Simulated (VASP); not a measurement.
# LuAgO2 (R-3m) in VASP: notebook

Aim: see how the results for LuAgO2 move with the level of theory and the settings. Levels: PBEsol+D4, PBEsol. Tasks: single point, relaxation of cell and atoms.

Everything below comes from runs of VASP 6.6.1. Logs are shortened: lines on timing, memory, paths and dates and some standing lists are left out, and cuts for length are marked.

### Step 1. The cell of the first run

It takes space group R-3m (No. 166, trigonal). The conventional cell has a = 3.372 Å, b = 3.372 Å, c = 18.446 Å, α = 90.00°, β = 90.00°, γ = 120.00°. Within 2.9 Å of Lu (site symmetry -3m) lie 6 O at 2.21 Å. Ag (site symmetry -3m) has 2 O at 2.04 Å within 2.7 Å. Within 2.7 Å of O (site symmetry 3m) lie 1 Ag at 2.04 Å and 3 Lu at 2.21 Å.

### Step 2. Single point, PBEsol+D4

File INCAR:

```
SYSTEM = LuAgO2
PREC = Accurate ; ENCUT = 520
EDIFF = 1E-6 ; ISMEAR = 0
SIGMA = 0.01 ; LREAL = .FALSE.
LASPH = .TRUE. ; NELM = 80
ALGO = Normal ; ISIF = 2
LWAVE = .FALSE. ; LCHARG = .FALSE.
GGA = PS ; IVDW = 13
NBANDS = 32
```

File KPOINTS:

```
regular mesh
0
G
  6 6 6
  0 0 0
```

File POSCAR:

```
LuAgO2
1.0
    1.6861654632      0.9735080841      6.1488113241
   -1.6861654632      0.9735080841      6.1488113241
    0.0000000000     -1.9470161682      6.1488113241
Lu Ag O
1 1 2
Direct
    0.5000000000      0.5000000000      0.5000000000
    0.0000000000      0.0000000000      0.0000000000
    0.8896589815      0.8896589815      0.8896589815
    0.1103410185      0.1103410185      0.1103410185
```

Potentials or basis: VASP PAW PBE potentials, release 64 (Lu, Ag, O).

Run with:

```console
cat potpaw_PBE.64/Lu/POTCAR potpaw_PBE.64/Ag/POTCAR potpaw_PBE.64/O/POTCAR > POTCAR
mpirun -np 1 vasp_std > vasp.out
```

OUTCAR:

```text
SYSTEM = LuAgO2
   PREC = Accurate
   ENCUT = 520
   EDIFF = 1E-6
   ISMEAR = 0
   LREAL = .FALSE.
   LASPH = .TRUE.
   NELM = 80
   ISIF = 2
   GGA = PS
   IVDW = 13

 ion  position               nearest neighbor table
   1  0.500  0.500  0.500-   4 2.21   4 2.21   3 2.21   3 2.21   4 2.21   3 2.21   2 3.64   2 3.64
                             2 3.64   2 3.64   2 3.64   2 3.64
   2  0.000  0.000  0.000-   3 2.04   4 2.04   1 3.64   1 3.64   1 3.64   1 3.64   1 3.64   1 3.64

   3  0.890  0.890  0.890-   2 2.04   1 2.21   1 2.21   1 2.21
   4  0.110  0.110  0.110-   2 2.04   1 2.21   1 2.21   1 2.21

  LATTYP: Found a trigonal (rhomboedric) cell.
 ALAT       =     6.4497095019
 COS(alpha) =     0.8633058067

  Lattice vectors:

 A1 = (   1.6861654632,   0.9735080841,   6.1488113241)
 A2 = (  -1.6861654632,   0.9735080841,   6.1488113241)
 A3 = (   0.0000000000,  -1.9470161682,   6.1488113241)

Analysis of symmetry for initial positions (statically):
=====================================================================
 Subroutine PRICEL returns:
 Original cell was already a primitive cell.

 Routine SETGRP: Setting up the symmetry group for a
 trigonal (rhombohedral) supercell.

 Subroutine GETGRP returns: Found 12 space group operations
 (whereof 12 operations were pure point group operations)
 out of a pool of 12 trial point group operations.

The static configuration has the point symmetry D_3d.

Analysis of symmetry for dynamics (positions and initial velocities):
=====================================================================
 Subroutine PRICEL returns:
 Original cell was already a primitive cell.

 Routine SETGRP: Setting up the symmetry group for a
 trigonal (rhombohedral) supercell.

 Subroutine GETGRP returns: Found 12 space group operations
 (whereof 12 operations were pure point group operations)
 out of a pool of 12 trial point group operations.

The dynamic configuration has the point symmetry D_3d.

 Subroutine INISYM returns: Found 12 space group operations
 (whereof 12 operations are pure point group operations),
 and found     1 'primitive' translations

----------------------------------------------------------------------------------------

                                     Primitive cell

  volume of cell :      60.5595

  direct lattice vectors                    reciprocal lattice vectors
     1.686165463  0.973508084  6.148811324     0.296530804  0.171202139  0.054211020
    -1.686165463  0.973508084  6.148811324    -0.296530804  0.171202139  0.054211020
     0.000000000 -1.947016168  6.148811324     0.000000000 -0.342404279  0.054211020

  length of vectors
     6.449709502  6.449709502  6.449709502     0.346669186  0.346669186  0.346669186

  position of ions in fractional coordinates (direct lattice)
     0.500000000  0.500000000  0.500000000
     0.000000000  0.000000000  0.000000000
     0.889658981  0.889658981  0.889658981
     0.110341019  0.110341019  0.110341019

  ion indices of the primitive-cell ions
   primitive index   ion index
                 1           1
                 2           2
                 3           3
                 4           4

----------------------------------------------------------------------------------------

 KPOINTS: regular mesh

Automatic generation of k-mesh.
 Grid dimensions read from file:
 generate k-points for:    6    6    6

 Generating k-lattice:

  Cartesian coordinates                     Fractional coordinates (reciprocal lattice)
     0.049421801  0.028533690  0.009035170     0.166666667 -0.000000000 -0.000000000
    -0.049421801  0.028533690  0.009035170    -0.000000000  0.166666667 -0.000000000
     0.000000000 -0.057067380  0.009035170    -0.000000000 -0.000000000  0.166666667

  Length of vectors
     0.057778198  0.057778198  0.057778198

  Shift w.r.t. Gamma in fractional coordinates (k-lattice)
     0.000000000  0.000000000  0.000000000

 Subroutine IBZKPT returns following result:
 ===========================================

 Found     32 irreducible k-points:

 Following reciprocal coordinates:
            Coordinates               Weight
  0.000000  0.000000  0.000000      1.000000
  0.166667 -0.000000  0.000000      6.000000
  0.333333 -0.000000  0.000000      6.000000
  0.500000  0.000000  0.000000      3.000000
  0.166667  0.166667  0.000000      6.000000
  0.333333  0.166667  0.000000     12.000000
[... 16 lines left out ...]
  0.500000  0.500000  0.166667      6.000000
 -0.333333  0.500000  0.166667     12.000000
 [... further k-points ...]
   k-points           NKPTS =     32   k-points in BZ     NKDIM =     32   number of bands    NBANDS=     32
   number of dos      NEDOS =    301   number of ions     NIONS =      4
   total plane-waves  NPLWV = 110592
   dimension x,y,z NGX =    48 NGY =   48 NGZ =   48
   dimension x,y,z NGXF=    96 NGYF=   96 NGZF=   96
   ions per type =               1   1   2
   NGX,Y,Z   is equivalent  to a cutoff of  12.37, 12.37, 12.37 a.u.
   NGXF,Y,Z  is equivalent  to a cutoff of  24.74, 24.74, 24.74 a.u.
 SYSTEM =  LuAgO2
   PREC   = accura    normal or accurate (medium, high low for compatibility)
   ISTART =      0    job   : 0-new  1-cont  2-samecut
   ICHARG =      2    charge: 1-file 2-atom 10-const
   ISPIN  =      1    spin polarized calculation?
   LNONCOLLINEAR =      F non collinear calculations
   LSORBIT =      F    spin-orbit coupling
   LASPH  =      T    aspherical Exc in radial PAW
   ENCUT  =  520.0 eV  38.22 Ry    6.18 a.u.  11.99 11.99 11.99*2*pi/ulx,y,z
   NELM   =     80;   NELMIN=  2; NELMDL= -5     # of ELM steps
   EDIFF  = 0.1E-05   stopping-criterion for ELM
   LREAL  =      F    real-space projection
   EDIFFG = 0.1E-04   stopping-criterion for IOM
   NSW    =      0    number of steps for IOM
   IBRION =     -1    ionic relax: 0-MD 1-quasi-New 2-CG
   NFREE  =      0    steps in history (QN), initial steepest desc. (CG)
   ISIF   =      2    stress and relaxation
   ISYM   =      2    0-nonsym 1-usesym 2-fastsym
   POTIM  = 0.5000    time-step for ionic-motion
   TEBEG  =    0.0;   TEEND  =   0.0 temperature during run
   PSTRESS=    0.0 pullay stress
   NELECT =      48.0000    total number of electrons
   NUPDOWN=      -1.0000    fix difference up-down
   EMIN   =  10.00;   EMAX   =-10.00  energy-range for DOS
   EFERMI =   0.00;   METHOD = LEGACY
   ISMEAR =     0;   SIGMA  =   0.01  broadening in eV -4-tet -1-fermi 0-gaus
   EFERMI_NEDOS =   21; number of points for ismear=-14 and -15
   IALGO  =     38    algorithm
   IMIX   =      4    mixing-type and parameters
     AMIX     =   0.40;   BMIX     =  1.00
     AMIX_MAG =   1.60;   BMIX_MAG =  1.00
  volume/ion in A,a.u.               =      15.14       102.17
  Fermi-wavevector in a.u.,A,eV,Ry     =   1.515053  2.863035 31.230621  2.295386
  Thomas-Fermi vector in A             =   2.624628
   LORBIT       =      0    0 simple, 1 ext, 2 COOP (PROOUT), +10 PAW based schemes
   GGA     = PS    functional components
   LHFCALC =     F    Hartree Fock is set to
   AEXX    =    0.0000 exact exchange contribution
   IVDW    =    13    specifies the selected vdW correction
   LEPSILON=     F    determine dielectric tensor
   LRPA    =     F    only Hartree local field effects (RPA)
 non-spin polarized calculation
 Gauss-broadening in eV      SIGMA  =   0.01
  energy-cutoff  :      520.00
  volume of cell :       60.56
 maximum number of plane-waves:      1644
   NGX = 23   NGY = 23   NGZ = 23

 number of electron      48.0000006 magnetization

 Free energy of the ion-electron system (eV)
  ---------------------------------------------------
  ext. energy  EPLUGINS =         0.00000000
  ---------------------------------------------------
  free energy    TOTEN  =       -27.74495440 eV

  energy without entropy =      -27.74495440  energy(sigma->0) =      -27.74495440

 E-fermi :   2.6614     XC(G=0): -11.2320

 val. band max:        2.6038072091   @ k =   0.5000   0.0000   0.0000
 cond. band min:       4.7812595205   @ k =   0.0000   0.0000   0.0000
 fundamental gap:      2.1774523113
 Fermi energy:         2.6613857041

 k-point     1 :       0.0000    0.0000    0.0000
  band No.  band energies     occupation
      1     -51.1247      2.00000
      2     -22.2501      2.00000
      3     -21.6751      2.00000
      4     -21.6751      2.00000
      5     -15.1582      2.00000
      6     -13.6972      2.00000
[... 24 lines left out ...]
     31      13.1584      0.00000
     32      13.1584      0.00000

 k-point     2 :       0.1667   -0.0000    0.0000
  band No.  band energies     occupation
      1     -51.1159      2.00000
      2     -22.1886      2.00000
      3     -21.9373      2.00000
      4     -21.7146      2.00000
      5     -14.8108      2.00000
      6     -13.8746      2.00000
[... 24 lines left out ...]
     31      13.2267      0.00000
     32      13.3825      0.00000

 k-point     3 :       0.3333   -0.0000    0.0000
  band No.  band energies     occupation
      1     -51.0983      2.00000
      2     -22.4147      2.00000
      3     -22.0422      2.00000
      4     -21.7925      2.00000
      5     -14.4231      2.00000
      6     -13.9750      2.00000
[... 24 lines left out ...]
     31      13.4583      0.00000
     32      13.5015      0.00000

 k-point     4 :       0.5000    0.0000    0.0000
  band No.  band energies     occupation
      1     -51.0894      2.00000
      2     -22.6223      2.00000
      3     -21.9727      2.00000
      4     -21.8309      2.00000
      5     -14.5424      2.00000
      6     -13.7297      2.00000
[... 654 lines left out ...]
     31      12.1275      0.00000
     32      13.1228      0.00000

 k-point    23 :       0.5000    0.5000    0.1667
  band No.  band energies     occupation
      1     -51.0983      2.00000
      2     -22.4120      2.00000
      3     -22.0432      2.00000
      4     -21.7925      2.00000
      5     -14.5667      2.00000
      6     -13.8203      2.00000
[... 24 lines left out ...]
     31      12.8988      0.00000
     32      13.2896      0.00000

 k-point    24 :      -0.3333    0.5000    0.1667
  band No.  band energies     occupation
      1     -51.0894      2.00000
      2     -22.4955      2.00000
      3     -22.0084      2.00000
      4     -21.9484      2.00000
      5     -14.4819      2.00000
      6     -13.7465      2.00000
[... 24 lines left out ...]
     31      12.4993      0.00000
     32      13.3283      0.00000

 [... further k-points ...]

------------------------ aborting loop because EDIFF is reached ----------------------------------------

  DFT-D4 for vdW energy calculation

  Edisp (eV):   -0.59010

  FORCE on cell =-STRESS in cart. coord.  units (eV):
  Direction    XX          YY          ZZ          XY          YZ          ZX
  --------------------------------------------------------------------------------------
  -------------------------------------------------------------------------------------
  Total       0.27702     0.27702     0.12304     0.00000    -0.00000    -0.00000
  in kB       7.32882     7.32882     3.25530     0.00000    -0.00000    -0.00000
  external pressure =        5.97 kB  Pullay stress =        0.00 kB

 VOLUME and BASIS-vectors are now :
 -----------------------------------------------------------------------------
  energy-cutoff  :      520.00
  volume of cell :       60.56
      direct lattice vectors                 reciprocal lattice vectors
     1.686165463  0.973508084  6.148811324     0.296530804  0.171202139  0.054211020
    -1.686165463  0.973508084  6.148811324    -0.296530804  0.171202139  0.054211020
     0.000000000 -1.947016168  6.148811324     0.000000000 -0.342404279  0.054211020

 POSITION                                       TOTAL-FORCE (eV/Angst)
 -----------------------------------------------------------------------------------
      0.00000      0.00000      9.22322        -0.000000     -0.000000      0.000000
      0.00000      0.00000      0.00000         0.000000     -0.000000     -0.000000
      0.00000      0.00000     16.41104         0.000000     -0.000000      0.089918
      0.00000      0.00000      2.03540         0.000000      0.000000     -0.089918
 -----------------------------------------------------------------------------------
    total drift:                               -0.000000      0.000000     -0.000000

  FREE ENERGIE OF THE ION-ELECTRON SYSTEM (eV)
  ---------------------------------------------------
  free  energy   TOTEN  =       -28.3350576803 eV

  energy  without entropy=      -28.3350576803  energy(sigma->0) =      -28.33505768
```

Run time: 3.3 min. Hardware: 1 thread of AMD EPYC 7R13, shared host; peak memory 0.39 GiB.

What came out:

| Item | Value |
| --- | --- |
| Free energy | -28.3351 eV |
| Pressure | 0.6 GPa |
| Largest force | 0.090 eV/Å |
| Band gap on the k mesh | 2.18 eV, indirect (least direct gap 2.94 eV) |
| Dispersion energy per atom | -0.148 eV |

Forces on the atoms (eV/Å):
```
Lu   0.000  0.000  0.000
Ag   0.000  0.000  0.000
O    0.000  0.000  0.090
O    0.000  0.000 -0.090
```

Caveat: the PAW data sets were made with another functional, which shifts forces and pressure a little; spin-orbit coupling is left out, which moves the levels of the heavy elements.

### Step 3. Relaxation of cell and atoms, PBEsol+D4

This run uses another cell than the first one, of 15.27 Å³/atom, 1.009 times its volume.

File INCAR:

```
SYSTEM = LuAgO2
PREC = Accurate ; ENCUT = 600
EDIFF = 1E-6 ; ISMEAR = 0
SIGMA = 0.01 ; LREAL = .FALSE.
LASPH = .TRUE. ; NELM = 100
ALGO = Normal ; ISIF = 3
LWAVE = .FALSE. ; LCHARG = .FALSE.
GGA = PS ; IVDW = 13
IBRION = 2 ; NSW = 100
EDIFFG = -0.002
```

KPOINTS is that of step 2.

File POSCAR:

```
LuAgO2
1.0
    1.6868021420      0.9738756708      6.1966309500
   -1.6868021420      0.9738756708      6.1966309500
    0.0000000000     -1.9477513415      6.1966309500
Lu Ag O
1 1 2
Direct
    0.5000000000      0.5000000000      0.5000000000
    0.0000000000      0.0000000000      0.0000000000
    0.8888997400      0.8888997400      0.8888997400
    0.1111002600      0.1111002600      0.1111002600
```

Potentials or basis: VASP PAW PBE potentials, release 64 (Lu, Ag, O).

Run with:

```console
cat potpaw_PBE.64/Lu/POTCAR potpaw_PBE.64/Ag/POTCAR potpaw_PBE.64/O/POTCAR > POTCAR
mpirun -np 1 vasp_std > vasp.out
```

Run time: 35 min. Hardware: 1 thread of AMD EPYC 7R13, shared host; peak memory 0.52 GiB.

The run converged. Its results:

```
Free energy                            : -28.3413 eV
Relaxed volume                         : 15.19 Å³/atom
Relaxed cell                           : a = 6.452 Å, b = 6.452 Å, c = 6.452 Å, α = 30.35°, β = 30.35°, γ = 30.35°
Space group after relaxing (to 0.05 Å) : R-3m (No. 166)
Energy gained by relaxing              : 3.1 meV/atom
Ionic steps                            : 15
Pressure after relaxing                : 0.0 GPa
Band gap on the k mesh                 : 2.18 eV, indirect (least direct gap 2.94 eV)
Dispersion energy per atom             : -0.147 eV
```

Step by step:
```
step  energy change (eV)  largest force (eV/Å)  pressure (GPa)  volume (Å³)
   1              0.0000                0.4645           -0.58        61.08
   2             -0.0085                0.2302            0.52        60.58
   3             -0.0124                0.0326            0.15        60.76
   4             -0.0125                0.0002           -0.14        60.87
   5             -0.0125                0.0120           -0.12        60.83
   6             -0.0126                0.0017           -0.10        60.79
   7             -0.0126                0.0133           -0.07        60.76
   8             -0.0126                0.0118           -0.05        60.76
   9             -0.0126                0.0078            0.08        60.78
  10             -0.0126                0.0044           -0.06        60.79
  11             -0.0126                0.0054           -0.05        60.78
  12             -0.0126                0.0060           -0.02        60.78
  13             -0.0126                0.0081           -0.07        60.78
  14             -0.0126                0.0119            0.05        60.73
  15             -0.0126                0.0000            0.00        60.77
```

Final structure:
```
Lu Ag O
1.0
     1.68877    0.97501    6.15066
    -1.68877    0.97501    6.15066
     0.00000   -1.95003    6.15066
Lu Ag O
1 1 2
Direct
  0.50000 0.50000 0.50000
  0.00000 0.00000 0.00000
  0.88981 0.88981 0.88981
  0.11019 0.11019 0.11019
```

Levels at points of the mesh, in eV from the valence-band top:
| k point | band 20 | band 21 | band 22 | band 23 | band 24 | band 25 | band 26 | band 27 | band 28 |
| --- | --- | --- | --- | --- | --- | --- | --- | --- | --- |
| (0.00, 0.00, 0.00) | -1.82 | -1.82 | -1.37 | -0.82 | -0.82 | 2.18 | 6.02 | 6.02 | 6.34 |
| (0.50, 0.00, 0.00) | -2.20 | -2.04 | -0.87 | -0.64 | 0.00 | 2.94 | 4.87 | 5.99 | 7.55 |
| (0.50, 0.50, 0.00) | -1.96 | -1.47 | -1.47 | -1.35 | -0.33 | 3.50 | 4.88 | 5.91 | 6.67 |
| (0.50, 0.50, 0.50) | -2.24 | -2.17 | -1.88 | -0.20 | -0.20 | 3.84 | 3.90 | 5.96 | 5.96 |

Caveat: the PAW data sets were made with another functional, which shifts forces and pressure a little; spin-orbit coupling is left out, which moves the levels of the heavy elements. A k mesh can miss the band edges.

### Step 4. Single point, PBEsol

This run uses another cell than the first one, of 15.35 Å³/atom, 1.014 times its volume.

File INCAR:

```
PREC = Accurate
ENCUT = 520
EDIFF = 1E-6
ISMEAR = -1
SIGMA = 0.05
LREAL = False
LASPH = True
NELM = 80
ALGO = Normal
ISIF = 2
LWAVE = False
LCHARG = False
GGA = PS
NBANDS = 32
```

File KPOINTS:

```
regular mesh
0
Gamma
  10 10 10
```

File POSCAR:

```
LuAgO2
1.0
    1.6956701787      0.9789956341      6.1631648760
   -1.6956701787      0.9789956341      6.1631648760
    0.0000000000     -1.9579912683      6.1631648760
Lu Ag O
1 1 2
Direct
    0.5000000000      0.5000000000      0.5000000000
    0.0000000000      0.0000000000      0.0000000000
    0.8894959790      0.8894959790      0.8894959790
    0.1105040210      0.1105040210      0.1105040210
```

Run with:

```console
cat potpaw_PBE.64/Lu/POTCAR potpaw_PBE.64/Ag/POTCAR potpaw_PBE.64/O/POTCAR > POTCAR
mpirun -np 1 vasp_std > vasp.out
```

It took 9.9 min on 1 thread of AMD EPYC 7R13, shared host; peak memory 0.5 GiB.

Results (log left out):

```
Free energy            : -27.7532 eV
Pressure               : 0.6 GPa
Largest force          : 0.087 eV/Å
Band gap on the k mesh : 2.15 eV, indirect (least direct gap 2.95 eV)
```

Forces on the atoms (eV/Å):
```
Lu   0.000  0.000  0.000
Ag   0.000  0.000  0.000
O    0.000  0.000  0.087
O    0.000  0.000 -0.087
```

Stress tensor (GPa, compression positive):
```
0.70 0.00 0.00
0.00 0.70 0.00
0.00 0.00 0.29
```

Levels at points of the mesh, in eV from the valence-band top:
```
           k point  band 21  band 22  band 23  band 24  band 25  band 26  band 27  band 28
(0.00, 0.00, 0.00)    -1.80    -1.35    -0.80    -0.80     2.15     6.04     6.04     6.34
(0.50, 0.00, 0.00)    -2.02    -0.85    -0.63     0.00     2.97     4.91     5.92     7.54
(0.50, 0.50, 0.00)    -1.45    -1.44    -1.33    -0.32     3.51     4.92     5.86     6.63
(0.50, 0.50, 0.50)    -2.15    -1.87    -0.19    -0.19     3.79     3.90     5.98     5.98
```

Caveat: the PAW data sets were made with another functional, which shifts forces and pressure a little; spin-orbit coupling is left out, which moves the levels of the heavy elements. A k mesh can miss the band edges.

### Step 5. Summary

| task | level | cell | k mesh | cutoff (eV) | smearing | gap on the mesh (eV) | pressure (GPa) | largest force (eV/Å) |
| --- | --- | --- | --- | --- | --- | --- | --- | --- |
| single point | PBEsol+D4 | a = 6.450 Å, angles 30.3°, 4 atoms | 6 × 6 × 6 | 520 | gaussian 0.01 eV | 2.18 | 0.6 | 0.09 |
| relaxation of cell and atoms | PBEsol+D4 | relaxed from a = 6.496 Å, angles 30.1°, 4 atoms | 6 × 6 × 6 | 600 | gaussian 0.01 eV | 2.18 | 0.0 | - |
| single point | PBEsol | a = 6.467 Å, angles 30.4°, 4 atoms | 10 × 10 × 10 | 520 | fermi-dirac 0.05 eV | 2.15 | 0.6 | 0.09 |

Alike in all rows: potentials or basis VASP PAW PBE potentials, release 64 (Lu, Ag, O); no spin polarisation.

Caveats: the PAW data sets were made with another functional, which shifts forces and pressure a little; spin-orbit coupling is left out, which moves the levels of the heavy elements.

Total energies depend on the potentials used, so only differences within one code and one set of settings carry meaning.
